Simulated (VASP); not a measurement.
# Mesh, vacuum, cutoff and functional for a single sheet of TiTe2, part 2 of 2

Wanted: the error that each setting leaves in the work function or ionisation potential of a single sheet of TiTe2.

VASP 6.6.1, plane waves and PAW; the level of theory is named at each step.

So far, highest filled level below the vacuum (eV): step 2 (the base run, PBEsol) 4.99; step 11 (a lower cutoff, ENCUT 210, PBEsol) 4.99; step 13 (another smearing width, SIGMA 0.02, PBEsol) 4.97; step 14 (another smearing width, SIGMA 0.4, PBEsol) 5.04; step 15 (another level, functional LDA, disp none) 5.20.

## 17. Another level, functional RPBE, disp none

This step: RPBE, no spin polarisation; plane waves and PAW (Te, Ti) (VASP 6.6.1).

Contents of INCAR:

```
SYSTEM = TiTe2
PREC = Normal
ENCUT = 350
EDIFF = 1E-06
NELM = 120
ISMEAR = 0
SIGMA = 0.05
LREAL = .FALSE.
ALGO = Normal
GGA = RP
NBANDS = 14
LASPH = .TRUE.
LORBIT = 11
LWAVE = .FALSE.
LCHARG = .FALSE.
KPAR = 4
IDIPOL = 3
LDIPOL = .TRUE.
DIPOL = 0.5 0.5 0.5
LVHAR = .TRUE.
LVACPOTAV = .TRUE.
```

Contents of POSCAR:

```
TiTe2
1.0
    3.7770000000      0.0000000000      0.0000000000
   -1.8885000000      3.2709779500      0.0000000000
    0.0000000000      0.0000000000     18.4153488000
Te Ti
2 1
Direct
    0.6666666670      0.3333333330      0.5927310370
    0.3333333330      0.6666666670      0.4072689630
    0.0000000000      0.0000000000      0.5000000000
```

Contents of KPOINTS:

```
Automatic mesh
0
Gamma
9 9 1
0 0 0
```

Potentials, in the order of the species: Te and Ti (PBE family, release 64).

Started as:

```console
> mpirun -np 4 vasp_std
```

It took 11 s on 4 MPI ranks of Intel Xeon Platinum 8259CL at 2.50GHz (Skylake/Cascade Lake), shared host; peak memory 0.7 GiB.

Against the base run its depth below the vacuum changes by -0.18 eV.

## 18. Another level, functional optB88-vdW, disp nonlocal

This step: optB88-vdW, no spin polarisation; plane waves and PAW (Te, Ti) (VASP 6.6.1).

INCAR, as its differences from that of step 17:

```diff
@@ -9,5 +9,9 @@
 ALGO = Normal
-GGA = RP
+GGA = BO
+AGGAC = 0
+LUSE_VDW = .TRUE.
+PARAM1 = 0.1833333333
+PARAM2 = 0.22
+LASPH = .TRUE.
 NBANDS = 14
-LASPH = .TRUE.
 LORBIT = 11
```

POSCAR is that of step 17.

KPOINTS is that of step 17.

Started as:

```console
> mpirun -np 4 vasp_std
```

Wall time 91 s (4 MPI ranks); peak memory 1.4 GiB.

Against the base run its depth below the vacuum changes by +0.16 eV.

## 19. Another level, functional r2SCAN, disp none

This step: r2SCAN, no spin polarisation; plane waves and PAW (Te, Ti) (VASP 6.6.1).

INCAR, as its differences from that of step 18:

```diff
@@ -9,7 +9,3 @@
 ALGO = Normal
-GGA = BO
-AGGAC = 0
-LUSE_VDW = .TRUE.
-PARAM1 = 0.1833333333
-PARAM2 = 0.22
+METAGGA = R2SCAN
 LASPH = .TRUE.
```

POSCAR is that of step 18.

KPOINTS is that of step 18.

Started as:

```console
> mpirun -np 4 vasp_std
```

The job ended after 29 s (4 MPI ranks; peak memory 0.68 GiB).

Against the base run its depth below the vacuum changes by +0.03 eV.

## 20. Side by side

Times are for 4 MPI ranks of Intel Xeon Platinum 8259CL at 2.50GHz (Skylake/Cascade Lake), shared host. The runs compared:

```csv
no.,functional,highest filled level below the vacuum (eV),time,memory (GiB)
1,LDA,5.197,8 s,0.6
2,PBE,4.912,9.8 s,0.68
3,RPBE,4.806,11 s,0.7
4,optB88-vdW,5.147,91 s,1.4
5,r2SCAN,5.014,29 s,0.68
```

## 21. With spin orbit coupling

This step: PBEsol, spin-orbit coupling, no spin polarisation; plane waves and PAW (Te, Ti) (VASP 6.6.1).

For heavy elements spin-orbit coupling shifts the highest filled levels.

INCAR, as its differences from that of step 19:

```diff
@@ -9,5 +9,10 @@
 ALGO = Normal
-METAGGA = R2SCAN
+GGA = PS
+LNONCOLLINEAR = .TRUE.
+MAGMOM = 0 0 0 0 0 0 0 0 0
+NBANDS = 28
+GGA_COMPAT = .FALSE.
 LASPH = .TRUE.
-NBANDS = 14
+LSORBIT = .TRUE.
+LMAXMIX = 4
 LORBIT = 11
```

POSCAR is that of step 19.

KPOINTS is that of step 19.

Started as:

```console
> mpirun -np 4 vasp_ncl
```

Elapsed: 40 s, on 4 MPI ranks; peak memory 1.4 GiB.

Numbers from this step:

```
electronic cycles                          : 26
free energy (TOTEN)                        : -17.47 eV
energy at zero smearing                    : -17.47 eV
Fermi energy                               : -1.283 eV
vacuum levels                              : 3.669, 3.669 eV
work functions of the upper and lower face : 4.952, 4.952 eV
highest filled level below the vacuum      : 4.952 eV
```

Against the base run its depth below the vacuum changes by -0.04 eV.

## 22. Cost and result by level

Times are for 4 MPI ranks of Intel Xeon Platinum 8259CL at 2.50GHz (Skylake/Cascade Lake), shared host. The runs compared:

```csv
no.,run,electronic cycles,bands,free energy (TOTEN) (eV),pressure (GPa),highest filled level below the vacuum (eV),time,memory (GiB)
1,base run,25,14,-17.25,-0.8764,4.989,10 s,0.68
2,series over the cutoff,25,14,-17.26,-0.8907,4.989,7 s,0.53
3,series over the cutoff,24,14,-17.25,-0.8764,4.989,7.6 s,0.59
4,series over the smearing,25,14,-17.25,-0.8811,4.973,11 s,0.67
5,series over the smearing,23,14,-17.31,-0.8430,5.04,11 s,0.68
6,with spin orbit coupling,26,28,-17.47,-0.8419,4.952,40 s,1.4
```

## 23. All runs together

This step: slab, study of settings, base PBEsol; plane waves and PAW (VASP 6.6.1).

This step runs nothing: it gathers the runs above.

This step gave:

* highest filled level below the vacuum: 4.989 eV

Energies of other functionals are not comparable and are left out. All runs:

```csv
change from the base run,level below the vacuum (eV),shift (eV),energy change (meV/atom),core seconds
base,4.989,0,0,40.8
mesh 3 x 3,4.923,-0.066,63.4,27.2
mesh 6 x 6,5.059,0.07,4.7,38.4
mesh 12 x 12,4.999,0.01,-0.9,56
vacuum 5 A,-,-,12.1,20
vacuum 8 A,4.944,-0.045,0.8,26.4
vacuum 24 A,4.99,0.001,0.1,61.6
cutoff 210 eV,4.989,0,-0.3,28
cutoff 280 eV,4.989,0,0,30.4
smearing 0.02 eV,4.973,-0.016,0.2,44.8
smearing 0.4 eV,5.04,0.051,0.1,42.4
LDA,5.197,0.207,-,32
PBE,4.912,-0.077,-,39.2
RPBE,4.806,-0.183,-,42.4
optB88-vdW,5.147,0.157,-,364
r2SCAN,5.014,0.025,-,116
spin-orbit coupling,4.952,-0.037,-,160
```

## 24. What came out

```json
{
  "highest filled level below the vacuum": "4.99 eV"
}
```

**Reading.** The base run puts the highest filled level 4.99 eV below the vacuum at the upper face. Among the meshes tried the largest shift is 0.07 eV (mesh 6 x 6, at 0.94 times the cost). Among the vacuum widths the largest shift is -0.04 eV (vacuum 8 A, at 0.65 times the cost). The lower cutoffs shift it by about 0.01 eV or less. Among the smearing widths the largest shift is 0.05 eV (smearing 0.4 eV, at 1.0 times the cost). With vacuum 5 A no flat vacuum forms, so no level is given there, and the line on vacuum widths holds for the others alone. The functionals span 0.39 eV, from RPBE to LDA. The program warns that it found no field-free region at its default tolerance, also in runs whose level could not be checked against a flat part of the potential; that adds doubt to those levels. The thickness of the slab was not varied, and the small cell can't reconstruct. Costs come from a shared host, and the base run also writes a finer density of states, so small ratios mean little. All runs hold the atoms as cut and share one family of PAW data sets, so relaxation and each functional's own lattice are left out.

[Lines on the potential files, build, host, timing and source positions are cut from VASP's logs without a mark.]

[Logs are printed without paths, hosts, clocks, repeated set-up lines and the standing remarks that a program may print on its own settings, such as how far it seeks lower states.]

[Hosts, paths, dates, database ids (printed as entryN), source tags and the programs' standing remarks are cut or masked in the printed files.]

[Runs that stopped without an error message from VASP are left out.]

[In band tables of VASP the shares of atoms and orbitals are scaled to a sum of 1 inside the atoms' spheres.]
